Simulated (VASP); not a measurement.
# KBr (Fm-3m) in VASP: single point with HSE06

Aim: the single point of KBr with HSE06.

All numbers are computed with VASP 6.6.1; they aren't measurements. Logs are shortened: lines on timing, memory, paths and dates and some standing lists are left out, and cuts for length are marked.

### 1 The cell of the first run

Symmetry: Fm-3m, No. 225, cubic system. The conventional cell has a = 6.600 Å, b = 6.600 Å, c = 6.600 Å, α = 90.00°, β = 90.00°, γ = 90.00°. Br (site symmetry m-3m) has 6 K at 3.30 Å within 4.3 Å. K (site symmetry m-3m) has 6 Br at 3.30 Å within 4.3 Å.

### 2 Single point, HSE06

Input file POSCAR:

```
KBr
1.0
    0.0000000000      3.3000000000      3.3000000000
    3.3000000000      0.0000000000      3.3000000000
    3.3000000000      3.3000000000      0.0000000000
Br K
1 1
Direct
    0.5000000000      0.5000000000      0.5000000000
    0.0000000000      0.0000000000      0.0000000000
```

Input file INCAR.step1:

```
PREC = Accurate ; ENCUT = 520
EDIFF = 1E-5 ; ISMEAR = 0
SIGMA = 0.01 ; LREAL = F
LASPH = T ; NELM = 60
ALGO = Normal ; ISIF = 2
LWAVE = T ; GGA = PE
NBANDS = 15 ; LUSENCCL = F
```

Input file INCAR.step2:

```
PREC = Accurate ; ENCUT = 520
EDIFF = 1E-6 ; ISMEAR = 0
SIGMA = 0.01 ; LREAL = F
LASPH = T ; NELM = 60
ALGO = Normal ; ISIF = 2
LWAVE = F ; LCHARG = T
GGA = PE ; LHFCALC = T
HFSCREEN = 0.2079 ; PRECFOCK = Normal
LELF = T ; LVHAR = T
ISTART = 1 ; NBANDS = 15
LUSENCCL = F
```

Input file KPOINTS:

```
Automatic mesh
0
Gamma
  5 5 5
```

Potentials or basis: VASP PAW PBE potentials, release 64 (Br, K_sv).

Launch:

```sh
$ cat potpaw_PBE.64/Br/POTCAR potpaw_PBE.64/K_sv/POTCAR > POTCAR
$ cp INCAR.step1 INCAR
$ mpirun -np 1 vasp_std > vasp.out
$ cp INCAR.step2 INCAR
$ mpirun -np 1 vasp_std > vasp.out
```

OUTCAR:

```text
PREC = Accurate
   ENCUT = 520
   EDIFF = 1E-6
   ISMEAR = 0
   LREAL = F
   LASPH = T
   NELM = 60
   ISIF = 2
   GGA = PE
   LHFCALC = T
   HFSCREEN = 0.2079
   PRECFOCK = Normal
   ISTART = 1

 ion  position               nearest neighbor table
   1  0.500  0.500  0.500-   2 3.30   2 3.30   2 3.30   2 3.30   2 3.30   2 3.30
   2  0.000  0.000  0.000-   1 3.30   1 3.30   1 3.30   1 3.30   1 3.30   1 3.30

  LATTYP: Found a face centered cubic cell.
 ALAT       =     6.6000000000

  Lattice vectors:

 A1 = (   0.0000000000,   3.3000000000,   3.3000000000)
 A2 = (   3.3000000000,   0.0000000000,   3.3000000000)
 A3 = (   3.3000000000,   3.3000000000,   0.0000000000)

Analysis of symmetry for initial positions (statically):
=====================================================================
 Subroutine PRICEL returns:
 Original cell was already a primitive cell.

 Routine SETGRP: Setting up the symmetry group for a
 face centered cubic supercell.

 Subroutine GETGRP returns: Found 48 space group operations
 (whereof 48 operations were pure point group operations)
 out of a pool of 48 trial point group operations.

The static configuration has the point symmetry O_h .

Analysis of symmetry for dynamics (positions and initial velocities):
=====================================================================
 Subroutine PRICEL returns:
 Original cell was already a primitive cell.

 Routine SETGRP: Setting up the symmetry group for a
 face centered cubic supercell.

 Subroutine GETGRP returns: Found 48 space group operations
 (whereof 48 operations were pure point group operations)
 out of a pool of 48 trial point group operations.

The dynamic configuration has the point symmetry O_h .

 Subroutine INISYM returns: Found 48 space group operations
 (whereof 48 operations are pure point group operations),
 and found     1 'primitive' translations

----------------------------------------------------------------------------------------

                                     Primitive cell

  volume of cell :      71.8740

  direct lattice vectors                    reciprocal lattice vectors
     0.000000000  3.300000000  3.300000000    -0.151515152  0.151515152  0.151515152
     3.300000000  0.000000000  3.300000000     0.151515152 -0.151515152  0.151515152
     3.300000000  3.300000000  0.000000000     0.151515152  0.151515152 -0.151515152

  length of vectors
     4.666904756  4.666904756  4.666904756     0.262431941  0.262431941  0.262431941

  position of ions in fractional coordinates (direct lattice)
     0.500000000  0.500000000  0.500000000
     0.000000000  0.000000000  0.000000000

  ion indices of the primitive-cell ions
   primitive index   ion index
                 1           1
                 2           2

----------------------------------------------------------------------------------------

 KPOINTS: Automatic mesh

Automatic generation of k-mesh.
 Grid dimensions read from file:
 generate k-points for:    5    5    5

 Generating k-lattice:

  Cartesian coordinates                     Fractional coordinates (reciprocal lattice)
    -0.030303030  0.030303030  0.030303030     0.200000000  0.000000000  0.000000000
     0.030303030 -0.030303030  0.030303030     0.000000000  0.200000000  0.000000000
     0.030303030  0.030303030 -0.030303030     0.000000000  0.000000000  0.200000000

  Length of vectors
     0.052486388  0.052486388  0.052486388

  Shift w.r.t. Gamma in fractional coordinates (k-lattice)
     0.000000000  0.000000000  0.000000000

 Subroutine IBZKPT returns following result:
 ===========================================

 Found     10 irreducible k-points:

 Following reciprocal coordinates:
            Coordinates               Weight
  0.000000  0.000000  0.000000      1.000000
  0.200000  0.000000  0.000000      8.000000
  0.400000  0.000000  0.000000      8.000000
  0.200000  0.200000  0.000000      6.000000
  0.400000  0.200000  0.000000     24.000000
 -0.400000  0.200000  0.000000     24.000000
 -0.200000  0.200000  0.000000     12.000000
  0.400000  0.400000  0.000000      6.000000
 -0.400000  0.400000  0.000000     12.000000
 -0.400000  0.400000  0.200000     24.000000
   k-points           NKPTS =     10   k-points in BZ     NKDIM =    125   number of bands    NBANDS=     15
   number of dos      NEDOS =    301   number of ions     NIONS =      2
   total plane-waves  NPLWV =  46656
   dimension x,y,z NGX =    36 NGY =   36 NGZ =   36
   dimension x,y,z NGXF=    72 NGYF=   72 NGZF=   72
   ions per type =               1   1
   NGX,Y,Z   is equivalent  to a cutoff of  12.82, 12.82, 12.82 a.u.
   NGXF,Y,Z  is equivalent  to a cutoff of  25.65, 25.65, 25.65 a.u.
 SYSTEM =  unknown system
   PREC   = accura    normal or accurate (medium, high low for compatibility)
   ISTART =      1    job   : 0-new  1-cont  2-samecut
   ICHARG =      0    charge: 1-file 2-atom 10-const
   ISPIN  =      1    spin polarized calculation?
   LNONCOLLINEAR =      F non collinear calculations
   LSORBIT =      F    spin-orbit coupling
   LASPH  =      T    aspherical Exc in radial PAW
   ENCUT  =  520.0 eV  38.22 Ry    6.18 a.u.   8.68  8.68  8.68*2*pi/ulx,y,z
   NELM   =     60;   NELMIN=  2; NELMDL=  0     # of ELM steps
   EDIFF  = 0.1E-05   stopping-criterion for ELM
   LREAL  =      F    real-space projection
   EDIFFG = 0.1E-04   stopping-criterion for IOM
   NSW    =      0    number of steps for IOM
   IBRION =     -1    ionic relax: 0-MD 1-quasi-New 2-CG
   NFREE  =      0    steps in history (QN), initial steepest desc. (CG)
   ISIF   =      2    stress and relaxation
   ISYM   =      3    0-nonsym 1-usesym 2-fastsym
   POTIM  = 0.5000    time-step for ionic-motion
   TEBEG  =    0.0;   TEEND  =   0.0 temperature during run
   PSTRESS=    0.0 pullay stress
   NELECT =      16.0000    total number of electrons
   NUPDOWN=      -1.0000    fix difference up-down
   EMIN   =  10.00;   EMAX   =-10.00  energy-range for DOS
   EFERMI =   0.00;   METHOD = LEGACY
   ISMEAR =     0;   SIGMA  =   0.01  broadening in eV -4-tet -1-fermi 0-gaus
   EFERMI_NEDOS =   21; number of points for ismear=-14 and -15
   IALGO  =     38    algorithm
   IMIX   =      1    mixing-type and parameters
     AMIX     =   0.40;   BMIX     =  1.00
     AMIX_MAG =   1.60;   BMIX_MAG =  1.00
  volume/ion in A,a.u.               =      35.94       242.51
  Fermi-wavevector in a.u.,A,eV,Ry     =   0.992181  1.874950 13.393889  0.984423
  Thomas-Fermi vector in A             =   2.123975
   LORBIT       =      0    0 simple, 1 ext, 2 COOP (PROOUT), +10 PAW based schemes
   GGA     = PE    functional components
   LHFCALC =     T    Hartree Fock is set to
   PRECFOCK=normal    Normal, Fast or Accurate (Low or Medium for compatibility)
   ENCUT4O =  -1.0   cutoff for four orbital integrals eV
   NKREDX  =     1    reduce k-point grid by
   NKREDY  =     1    reduce k-point grid by
   NKREDZ  =     1    reduce k-point grid by
   AEXX    =    0.2500 exact exchange contribution
   HFSCREEN=    0.2079 screening length (either q_TF or 0.3 A-1)
   HFSCREENC=   0.2079 screening length for correlation (either q_TF or 0.3 A-1)
   ENCUTFOCK=  -1.0 apply spherical cutoff to Coloumb kernel
   IVDW    =     0    specifies the selected vdW correction
   LEPSILON=     F    determine dielectric tensor
   LRPA    =     F    only Hartree local field effects (RPA)
 non-spin polarized calculation
 Gauss-broadening in eV      SIGMA  =   0.01
  energy-cutoff  :      520.00
  volume of cell :       71.87
 maximum number of plane-waves:      1956
  NGX = 28; NGY = 28; NGZ = 28

 number of electron      15.9999997 magnetization

 Free energy of the ion-electron system (eV)
  ---------------------------------------------------
  ext. energy  EPLUGINS =         0.00000000
  ---------------------------------------------------
  free energy    TOTEN  =        -7.16929006 eV

  energy without entropy =       -7.16929006  energy(sigma->0) =       -7.16929006

 E-fermi :  -2.5589     XC(G=0):  -6.1834

 val. band max:       -2.6130757090   @ k =   0.0000   0.0000   0.0000
 cond. band min:       2.9857781407   @ k =   0.0000   0.0000   0.0000
 fundamental gap:      5.5988538497
 Fermi energy:        -2.5589160527

 k-point     1 :       0.0000    0.0000    0.0000
  band No.  band energies     occupation
      1     -32.5792      2.00000
      2     -15.9369      2.00000
      3     -14.7030      2.00000
      4     -14.7030      2.00000
      5     -14.7030      2.00000
      6      -2.6131      2.00000
      7      -2.6131      2.00000
      8      -2.6131      2.00000
      9       2.9858      0.00000
     10       6.3553      0.00000
     11       6.3553      0.00000
     12       6.3553      0.00000
     13       7.3067      0.00000
     14       7.3067      0.00000
     15      10.1362      0.00000

 k-point     2 :       0.2000    0.0000    0.0000
  band No.  band energies     occupation
      1     -32.5772      2.00000
      2     -16.0024      2.00000
      3     -14.7043      2.00000
      4     -14.7043      2.00000
      5     -14.6070      2.00000
      6      -3.1094      2.00000
      7      -2.7372      2.00000
      8      -2.7372      2.00000
      9       3.8900      0.00000
     10       6.1431      0.00000
     11       6.8448      0.00000
     12       6.8448      0.00000
     13       7.8339      0.00000
     14       7.8339      0.00000
     15      11.4722      0.00000

 k-point     3 :       0.4000    0.0000    0.0000
  band No.  band energies     occupation
      1     -32.5739      2.00000
      2     -16.0929      2.00000
      3     -14.7063      2.00000
      4     -14.7063      2.00000
      5     -14.4658      2.00000
      6      -3.7486      2.00000
      7      -2.9255      2.00000
      8      -2.9255      2.00000
      9       5.0097      0.00000
     10       6.7228      0.00000
     11       8.0885      0.00000
     12       8.0885      0.00000
     13       8.9254      0.00000
     14       8.9254      0.00000
     15      10.0914      0.00000

 k-point     4 :       0.2000    0.2000    0.0000
  band No.  band energies     occupation
      1     -32.5765      2.00000
      2     -15.9831      2.00000
      3     -14.7157      2.00000
      4     -14.7157      2.00000
      5     -14.6133      2.00000
      6      -3.1945      2.00000
      7      -2.7364      2.00000
      8      -2.7364      2.00000
      9       4.0785      0.00000
     10       5.4519      0.00000
     11       7.3810      0.00000
     12       7.3810      0.00000
     13       7.6177      0.00000
     14       8.1946      0.00000
     15      11.5304      0.00000
[... 55 lines left out ...]
 k-point     8 :       0.4000    0.4000    0.0000
  band No.  band energies     occupation
      1     -32.5723      2.00000
      2     -15.8732      2.00000
      3     -14.7366      2.00000
      4     -14.7366      2.00000
      5     -14.7344      2.00000
      6      -3.4912      2.00000
      7      -2.8971      2.00000
      8      -2.8971      2.00000
      9       4.5725      0.00000
     10       5.6340      0.00000
     11       8.0570      0.00000
     12       8.2375      0.00000
     13       9.3723      0.00000
     14       9.6008      0.00000
     15       9.6008      0.00000

 k-point     9 :      -0.4000    0.4000    0.0000
  band No.  band energies     occupation
      1     -32.5716      2.00000
      2     -15.8947      2.00000
      3     -14.7856      2.00000
      4     -14.7316      2.00000
      5     -14.6599      2.00000
      6      -3.3969      2.00000
      7      -3.1786      2.00000
      8      -2.9510      2.00000
      9       4.9674      0.00000
     10       6.5368      0.00000
     11       7.4147      0.00000
     12       8.2838      0.00000
     13       8.7723      0.00000
     14       9.4728      0.00000
     15      10.4740      0.00000

 k-point    10 :      -0.4000    0.4000    0.2000
  band No.  band energies     occupation
      1     -32.5720      2.00000
      2     -15.9514      2.00000
      3     -14.7551      2.00000
      4     -14.7465      2.00000
      5     -14.5930      2.00000
      6      -3.4460      2.00000
      7      -3.1159      2.00000
      8      -3.0521      2.00000
      9       5.6035      0.00000
     10       6.2259      0.00000
     11       7.1293      0.00000
     12       8.3567      0.00000
     13       9.1869      0.00000
     14       9.3665      0.00000
     15      10.2806      0.00000

------------------------ aborting loop because EDIFF is reached ----------------------------------------

  FORCE on cell =-STRESS in cart. coord.  units (eV):
  Direction    XX          YY          ZZ          XY          YZ          ZX
  --------------------------------------------------------------------------------------
  -------------------------------------------------------------------------------------
  Total        0.2160738      0.2160738      0.2160738      0.0000000     -0.0000000     -0.0000000
  in kB        4.8166040      4.8166040      4.8166040      0.0000000     -0.0000000     -0.0000000
  external PRESSURE =       4.8166040 kB  Pullay stress =       0.0000000 kB

 VOLUME and BASIS-vectors are now :
 -----------------------------------------------------------------------------
  energy-cutoff  :      520.00
  volume of cell :       71.87
      direct lattice vectors                 reciprocal lattice vectors
     0.000000000  3.300000000  3.300000000    -0.151515152  0.151515152  0.151515152
     3.300000000  0.000000000  3.300000000     0.151515152 -0.151515152  0.151515152
     3.300000000  3.300000000  0.000000000     0.151515152  0.151515152 -0.151515152

 POSITION                                       TOTAL-FORCE (eV/Angst)
 -----------------------------------------------------------------------------------
      3.30000      3.30000      3.30000         0.000000      0.000000      0.000000
      0.00000      0.00000      0.00000         0.000000     -0.000000     -0.000000
 -----------------------------------------------------------------------------------
    total drift:                               -0.000001     -0.000001      0.000001

  FREE ENERGIE OF THE ION-ELECTRON SYSTEM (eV)
  ---------------------------------------------------
  free  energy   TOTEN  =        -7.1692900559 eV

  energy  without entropy=       -7.1692900559  energy(sigma->0) =       -7.16929006
```

It took 16 min on 1 × NVIDIA H100 80GB with 1 thread of AMD EPYC 7R13 (Zen 3), shared host; peak memory 1.2 GiB.

Results:

```yaml
Free_energy: -7.1693 eV
Pressure: 0.5 GPa
Band_gap_on_the_k_mesh: 5.60 eV
```

Caveat: the PAW data sets were made with another functional, which shifts forces and pressure a little.
